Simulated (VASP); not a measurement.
# MnSb: structure and properties in VASP, part 4 of 6

Aim: relax MnSb, then compute properties on the relaxed cell. The start is a cell from a database of measured crystal structures.

VASP 6.6.1, plane waves and PAW; the level of theory is named at each step.

Still holding for the runs below: The magnetic order is the lowest of the few collinear ones that converged above; longer or canted patterns were not tried. The k-mesh is coarse for a metal.

So far, largest spin moment in the PAW sphere (μB): step 2 (magnetic order: ferromagnetic) 3.77; step 4 (magnetic order: antiferromagnetic, q = (0, 0, 1/2)) 3.79; step 5 (magnetic order: antiferromagnetic, q = (1/2, 1/2, 1/2)) 3.77; step 6 (magnetic order: antiferromagnetic, q = (1/2, 1/2, 0)) 3.70; step 8 (relaxing cell and atoms (SCAN)) 3.74. The relaxed cell has a = 4.130, c = 5.653 Å (conventional setting).

### 9. Second relaxation

Level of this step: SCAN, spin-polarised from a ferromagnetic start; plane waves and PAW (Mn_pv, Sb) (VASP).

A relaxation keeps the plane waves of the cell it began with, so it is repeated from the new cell, on a basis made for it.

INCAR

```
SYSTEM = MnSb
PREC = Accurate
ENCUT = 400
EDIFF = 1E-06
NELM = 100
ISMEAR = 0
SIGMA = 0.05
LREAL = .FALSE.
ALGO = Normal
METAGGA = SCAN
LASPH = .TRUE.
NBANDS = 31
ISPIN = 2
MAGMOM = 3.77 3.77 -0.16 -0.16
LMAXMIX = 4
LORBIT = 11
LWAVE = .FALSE.
LCHARG = .FALSE.
KPAR = 8
IBRION = 2
NSW = 60
ISIF = 3
EDIFFG = -0.01
```

POSCAR

```
MnSb
1.0
    4.1298256902      0.0000000000      0.0000000000
   -2.0649128451      3.5765339609      0.0000000000
    0.0000000000      0.0000000000      5.6532159065
Mn Sb
2 2
Direct
    0.0000000000      0.0000000000      0.0000000000
    0.0000000000      0.0000000000      0.5000000000
    0.3333333333      0.6666666667      0.2500000000
    0.6666666667      0.3333333333      0.7500000000
```

KPOINTS

```
Automatic mesh
0
Gamma
6 6 4
0 0 0
```

PAW data sets: Mn_pv and Sb (PBE family, release 64).

Run with:

```sh
$ mpirun -np 8 vasp_std
```

What it wrote:

```text
[... set-up lines as in an earlier step ...]
 entering main loop
       N       E                     dE             d eps       ncg     rms          rms(c)
DAV:   1     0.204822249547E+03    0.20482E+03   -0.16896E+04  2924   0.985E+02
DAV:   2    -0.103363358276E+03   -0.30819E+03   -0.29432E+03  2807   0.313E+02
DAV:   3    -0.118567610258E+03   -0.15204E+02   -0.14977E+02  3062   0.803E+01
DAV:   4    -0.118818671587E+03   -0.25106E+00   -0.25081E+00  2831   0.104E+01
DAV:   5    -0.118825043967E+03   -0.63724E-02   -0.63723E-02  3075   0.177E+00    0.149E+01
DAV:   6    -0.113695179310E+03    0.51299E+01   -0.24244E+01  2835   0.511E+01    0.185E+01
DAV:   7    -0.112104124517E+03    0.15911E+01   -0.56222E+00  2786   0.258E+01    0.563E+00
DAV:   8    -0.112263377107E+03   -0.15925E+00   -0.70698E-01  2695   0.519E+00    0.376E+00
DAV:   9    -0.112238595523E+03    0.24782E-01   -0.40924E-01  2688   0.510E+00    0.201E+00
DAV:  10    -0.112275522798E+03   -0.36927E-01   -0.85888E-02  2765   0.219E+00    0.872E-01
DAV:  11    -0.112286170569E+03   -0.10648E-01   -0.17031E-02  2843   0.912E-01    0.281E-01
DAV:  12    -0.112285857184E+03    0.31339E-03   -0.39087E-03  2716   0.382E-01    0.161E-01
DAV:  13    -0.112286020501E+03   -0.16332E-03   -0.87032E-04  2695   0.181E-01    0.828E-02
DAV:  14    -0.112285945212E+03    0.75289E-04   -0.61398E-04  2639   0.155E-01    0.344E-02
DAV:  15    -0.112285892127E+03    0.53085E-04   -0.17404E-04  2681   0.775E-02    0.920E-03
DAV:  16    -0.112285915936E+03   -0.23809E-04   -0.29851E-05  2765   0.336E-02    0.578E-03
DAV:  17    -0.112285914955E+03    0.98163E-06   -0.61977E-06  2793   0.142E-02
   1 F= -.11228591E+03 E0= -.11228529E+03  d E =-.112286E+03  mag=     7.3185
 curvature:   0.00 expect dE= 0.000E+00 dE for cont linesearch  0.000E+00
 trial: gam= 0.00000 g(F)=  0.884E-59 g(S)=  0.184E-04 ort = 0.000E+00 (trialstep = 0.100E+01)
 search vector abs. value=  0.184E-04
 reached required accuracy - stopping structural energy minimisation
```

The job ended after 44 s (8 MPI ranks of AMD EPYC 9R45, shared host; peak memory 1.9 GiB).

Parts of OUTCAR (step 9):

```text
   ENCUT  =  400.0 eV  29.40 Ry    5.42 a.u.   6.73  6.73  9.22*2*pi/ulx,y,z

   NELECT =      36.0000    total number of electrons

 E-fermi :   8.0961

 spin component 1
 k-point     1 :       0.0000    0.0000    0.0000
  band No.  band energies     occupation
    ...
     15       4.5668      1.00000
     16       4.5670      1.00000
     17       5.3244      1.00000
     18       5.3245      1.00000
     19       6.7907      1.00000
     20       8.3333      0.00000
     21       8.3333      0.00000
     22      10.0346      0.00000
     23      10.0346      0.00000
     24      10.8189      0.00000
    ...

 k-point     2 :       0.1667    0.0000    0.0000
  band No.  band energies     occupation
    ...
     17       5.2759      1.00000
     18       5.3233      1.00000
     19       6.4324      1.00000
     20       6.7010      1.00000
     21       7.3946      1.00000
     22       8.8503      0.00000
     23      10.5109      0.00000
     24      10.5966      0.00000
     25      12.3146      0.00000
     26      13.2043      0.00000
    ...

  Total        0.0255454      0.0255454      0.0149820      0.0000000     -0.0000000     -0.0000000
  in kB        0.4901555      0.4901555      0.2874685      0.0000000     -0.0000000     -0.0000000
  external PRESSURE =       0.4225932 kB  Pullay stress =       0.0000000 kB

 POSITION                                       TOTAL-FORCE (eV/Angst)
 -----------------------------------------------------------------------------------
      0.00000      0.00000      0.00000        -0.000000      0.000000     -0.000000
      0.00000      0.00000      2.82661         0.000000      0.000000     -0.000000
     -0.00000      2.38436      1.41330         0.000000      0.000000      0.000000
      2.06491      1.19218      4.23991         0.000000      0.000000     -0.000000
 -----------------------------------------------------------------------------------
    total drift:                               -0.000000      0.000000     -0.000000

  FREE ENERGIE OF THE ION-ELECTRON SYSTEM (eV)
  ---------------------------------------------------
  free  energy   TOTEN  =      -112.2859149545 eV

  energy  without entropy=     -112.2846725386  energy(sigma->0) =     -112.28529375

 magnetization (x)
# of ion       s       p       d       tot
------------------------------------------
    1        0.042   0.038   3.663   3.743
    2        0.042   0.038   3.663   3.743
    3        0.017  -0.174   0.005  -0.153
    4        0.017  -0.174   0.005  -0.153
--------------------------------------------------
tot          0.118  -0.272   7.335   7.181

[... 6 parts as in an earlier step ...]

[... 16 further parts left out ...]
```

Little changed from the start: no atom moved by 0.005 Å and no cell edge by 0.1 %.

Numbers from this step:

| Quantity | Value |
| --- | --- |
| free energy (TOTEN) | -112.2859 eV |
| energy at zero smearing | -112.2853 eV |
| pressure | 0.04226 GPa |
| moment of the cell, from the last line of the log | 7.319 μB |
| SCF cycles over all ionic steps | 17 |

It ends with forces that vanish by symmetry and a pressure of 0.04 GPa. The volume moved by under 0.01 %: the run met its threshold at the first step.

### 10. Single point with fields (SCAN)

A single point on the relaxed cell gives a clean self-consistent state, with density, ELF and potential written out.

Changes to INCAR since step 9:

```diff
@@ -17,7 +17,5 @@
 LWAVE = .FALSE.
-LCHARG = .FALSE.
-KPAR = 8
-IBRION = 2
-NSW = 60
-ISIF = 3
-EDIFFG = -0.01
+LCHARG = .TRUE.
+ISIF = 2
+LELF = .TRUE.
+LVHAR = .TRUE.
```

POSCAR is that of step 9.

KPOINTS is that of step 9.

Run with:

```sh
$ mpirun -np 8 vasp_std
```

What it wrote:

```text
[banner, memory and clock lines left out]
running    8 mpi-ranks, on    1 nodes
 distrk:  each k-point on    8 cores,    1 groups
 distr:  one band on    1 cores,    8 groups

 POSCAR found type information on POSCAR MnSb
 POSCAR found :  2 types and       4 ions
 [... a notice as in an earlier step ...]

 [... a notice as in an earlier step ...]

 LDA part: xc-table for (None), standard interpolation
|                                                                             |
|           W    W    AA    RRRRR   N    N  II  N    N   GGGG   !!!           |
|           W    W   A  A   R    R  NN   N  II  NN   N  G    G  !!!           |
|           W    W  A    A  R    R  N N  N  II  N N  N  G       !!!           |
|           W WW W  AAAAAA  RRRRR   N  N N  II  N  N N  G  GGG   !            |
|           WW  WW  A    A  R   R   N   NN  II  N   NN  G    G                |
|           W    W  A    A  R    R  N    N  II  N    N   GGGG   !!!           |
|                                                                             |
|     The number of bands has been changed from the values supplied in        |
|     The orbitals not found in the WAVECAR file will be initialized with     |
|     random numbers, which is usually adequate. For correlated               |
|     calculations, however, you should redo the groundstate calculation.     |
|     I found NBANDS = 31. Now, NBANDS = 32.                                  |
|                                                                             |

 POSCAR, INCAR and KPOINTS ok, starting setup
 FFT: planning ... GRIDC
 FFT: planning ... GRID_SOFT
 FFT: planning ... GRID
 WAVECAR not read
 entering main loop
       N       E                     dE             d eps       ncg     rms          rms(c)
DAV:   1     0.205503641372E+03    0.20550E+03   -0.16766E+04  3024   0.955E+02
DAV:   2    -0.103959073596E+03   -0.30946E+03   -0.29530E+03  2904   0.306E+02
DAV:   3    -0.118588361539E+03   -0.14629E+02   -0.14439E+02  3224   0.780E+01
DAV:   4    -0.118818763541E+03   -0.23040E+00   -0.23027E+00  2904   0.989E+00
DAV:   5    -0.118825068346E+03   -0.63048E-02   -0.63047E-02  3256   0.170E+00    0.149E+01
DAV:   6    -0.113699327516E+03    0.51257E+01   -0.23358E+01  2912   0.495E+01    0.185E+01
DAV:   7    -0.112105201408E+03    0.15941E+01   -0.54228E+00  2800   0.249E+01    0.562E+00
DAV:   8    -0.112263648044E+03   -0.15845E+00   -0.66299E-01  2792   0.501E+00    0.376E+00
DAV:   9    -0.112238506466E+03    0.25142E-01   -0.40068E-01  2704   0.493E+00    0.202E+00
DAV:  10    -0.112275529283E+03   -0.37023E-01   -0.83565E-02  2848   0.213E+00    0.873E-01
DAV:  11    -0.112286179233E+03   -0.10650E-01   -0.16466E-02  2936   0.884E-01    0.278E-01
DAV:  12    -0.112285855835E+03    0.32340E-03   -0.38720E-03  2712   0.372E-01    0.163E-01
DAV:  13    -0.112286015652E+03   -0.15982E-03   -0.85103E-04  2800   0.175E-01    0.834E-02
DAV:  14    -0.112285944218E+03    0.71435E-04   -0.58305E-04  2752   0.147E-01    0.341E-02
DAV:  15    -0.112285892521E+03    0.51697E-04   -0.16209E-04  2760   0.730E-02    0.911E-03
DAV:  16    -0.112285916411E+03   -0.23890E-04   -0.28515E-05  2872   0.322E-02    0.577E-03
DAV:  17    -0.112285914937E+03    0.14740E-05   -0.58416E-06  2960   0.135E-02    0.197E-03
DAV:  18    -0.112285919074E+03   -0.41373E-05   -0.10783E-06  2136   0.564E-03    0.106E-03
DAV:  19    -0.112285919351E+03   -0.27603E-06   -0.25548E-07  1568   0.278E-03
   1 F= -.11228592E+03 E0= -.11228530E+03  d E =-.124185E-02  mag=     7.3185
```

The job ended after 43 s (8 MPI ranks; peak memory 0.96 GiB; 5.6 min of CPU time).

OUTCAR, selected parts (step 10):

```text
   k-points           NKPTS =     21   k-points in BZ     NKDIM =     21   number of bands    NBANDS=     32

   NELECT =      36.0000    total number of electrons

 E-fermi :   8.0962

 spin component 1
 k-point     1 :       0.0000    0.0000    0.0000
  band No.  band energies     occupation
    ...
     15       4.5669      1.00000
     16       4.5671      1.00000
     17       5.3246      1.00000
     18       5.3247      1.00000
     19       6.7908      1.00000
     20       8.3334      0.00000
     21       8.3335      0.00000
     22      10.0345      0.00000
     23      10.0346      0.00000
     24      10.8190      0.00000
    ...

 k-point     2 :       0.1667    0.0000    0.0000
  band No.  band energies     occupation
    ...
     17       5.2761      1.00000
     18       5.3235      1.00000
     19       6.4325      1.00000
     20       6.7011      1.00000
     21       7.3947      1.00000
     22       8.8504      0.00000
     23      10.5109      0.00000
     24      10.5966      0.00000
     25      12.3145      0.00000
     26      13.2043      0.00000
    ...

  Total        0.0173549      0.0173549      0.0097861      0.0000000      0.0000000      0.0000000
  in kB        0.3329998      0.3329998      0.1877719      0.0000000      0.0000000      0.0000000
  external PRESSURE =       0.2845905 kB  Pullay stress =       0.0000000 kB

 POSITION                                       TOTAL-FORCE (eV/Angst)
 -----------------------------------------------------------------------------------
      0.00000      0.00000      0.00000        -0.000000      0.000000     -0.000000
      0.00000      0.00000      2.82661        -0.000000      0.000000     -0.000000
     -0.00000      2.38436      1.41330         0.000000     -0.000000     -0.000000
      2.06491      1.19218      4.23991        -0.000000     -0.000000      0.000000
 -----------------------------------------------------------------------------------
    total drift:                               -0.000000      0.000000     -0.000000

  FREE ENERGIE OF THE ION-ELECTRON SYSTEM (eV)
  ---------------------------------------------------
  free  energy   TOTEN  =      -112.2859193505 eV

  energy  without entropy=     -112.2846775014  energy(sigma->0) =     -112.28529843

[... 10 parts as in an earlier step ...]

[... 12 further parts left out ...]
```

With spin, VASP writes an ELF for each channel.

Numbers from this step:

| Quantity | Value |
| --- | --- |
| SCF cycles | 19 |
| bands | 32 |
| pressure | 0.02846 GPa |

Valence electrons inside each PAW sphere by angular momentum. Sphere charges, by row:

| atom | s (e) | p (e) | d (e) | tot (e) |
| --- | --- | --- | --- | --- |
| Mn1 | 0.307 | 6.241 | 4.981 | 11.53 |
| Mn2 | 0.307 | 6.241 | 4.981 | 11.53 |
| Sb3 | 1.129 | 1.311 | 0.042 | 2.481 |
| Sb4 | 1.129 | 1.311 | 0.042 | 2.481 |

Spin density in the ac plane at fractional y = 0.000, with atoms of Mn within 0.2 Å of it.

Ten even steps from '0' (0.0 e/Å³) to '9' (5.6 e/Å³), each cell a mean:
```
74100000000025
21000000000002
00000000000000
00000000000000
00000000000000
00000000000000
00000000000000
32000000000012
85100000000026
96100000000037
53000000000014
10000000000000
00000000000000
00000000000000
00000000000000
00000000000000
10000000000001
64100000000014
96100000000037
```
Columns run along a (4.1 Å), rows up along c (5.7 Å). Atoms in or near the plane, at fractional coordinates: Mn at (0.00, 0.00), Mn at (0.00, 0.50).

ELF of up spins in the ac plane at fractional y = 0.000, with atoms of Mn within 0.2 Å of it. It is the smooth field of the valence electrons, not physical close to the nuclei.

Ten even steps from '_' (0.01) to '@' (0.66), each cell a mean:
```
__::==----==========----==..
--==----==++******++----==--
----::--++##%%%%%%##++--::--
::::--++**%%@@@@@@%%**==--::
----==++##%%@@@@@@%%**++==--
::::--==**%%@@@@@@%%**==--::
----::--++##%%%%##**==------
--------==++****++++----==--
__::==----==========------..
__..==----========--------__
::--==----==++++++==----==::
==------++**######**==------
::::--==**##@@@@%%##++--::::
----==++##%%@@@@@@%%**++----
::--==++##%%@@@@@@%%**++----
--::::==**##%%%%%%##++--::--
====----==**####****==----==
..::==----==++++====----==::
__..==----------==--------__
```
Columns run along a (4.1 Å), rows up along c (5.7 Å). Atoms in or near the plane, at fractional coordinates: Mn at (0.00, 0.00), Mn at (0.00, 0.50).

ELF of down spins in the ac plane at fractional y = 0.000, with atoms of Mn within 0.2 Å of it. It is the smooth field of the valence electrons, not physical close to the nuclei.

Ten even steps from '_' (0.01) to '@' (0.74), each cell a mean:
```
__::--__::==++++++==....==::
====....==**********--..::==
::....==%%%%%%%%%%%%##--....
::--++##@@@@@@@@@@@@@@##==--
++++**%%@@@@@@@@@@@@@@%%**++
::::==##@@@@@@@@@@@@@@**--::
::::..--##%%%%%%%%%%**::..::
--==....==********++::..--==
__::--__::==++++==--....==..
__..--__..--++++==--__..==..
::--::__--++****++++::__----
--::..::**##########++::..--
....--**@@@@%%%%%%@@%%++::..
====**%%@@@@@@@@@@@@@@%%++==
====**%%@@@@@@@@@@@@@@##++==
....::++%%%%%%%%%%@@##==::..
==--..::**##########==....--
..--::__::==++++++==....--::
__..--__..--==++==--__..--__
```
Columns run along a (4.1 Å), rows up along c (5.7 Å). Atoms in or near the plane, at fractional coordinates: Mn at (0.00, 0.00), Mn at (0.00, 0.50).

In this run the pressure is 0.03 GPa, small enough to go on.

(Part 4 of 6 ends here.)

[Lines on the potential files, build, host, timing and source positions are cut from VASP's logs without a mark.]

[Logs are printed without paths, hosts, clocks, repeated set-up lines and the standing remarks that a program may print on its own settings, such as how far it seeks lower states.]

[Hosts, paths, dates, database ids (printed as entryN), source tags and the programs' standing remarks are cut or masked in the printed files.]

[A measured line is paired with the nearest computed mode of its activity, which favours agreement.]

[In band tables of VASP the shares of atoms and orbitals are scaled to a sum of 1 inside the atoms' spheres.]
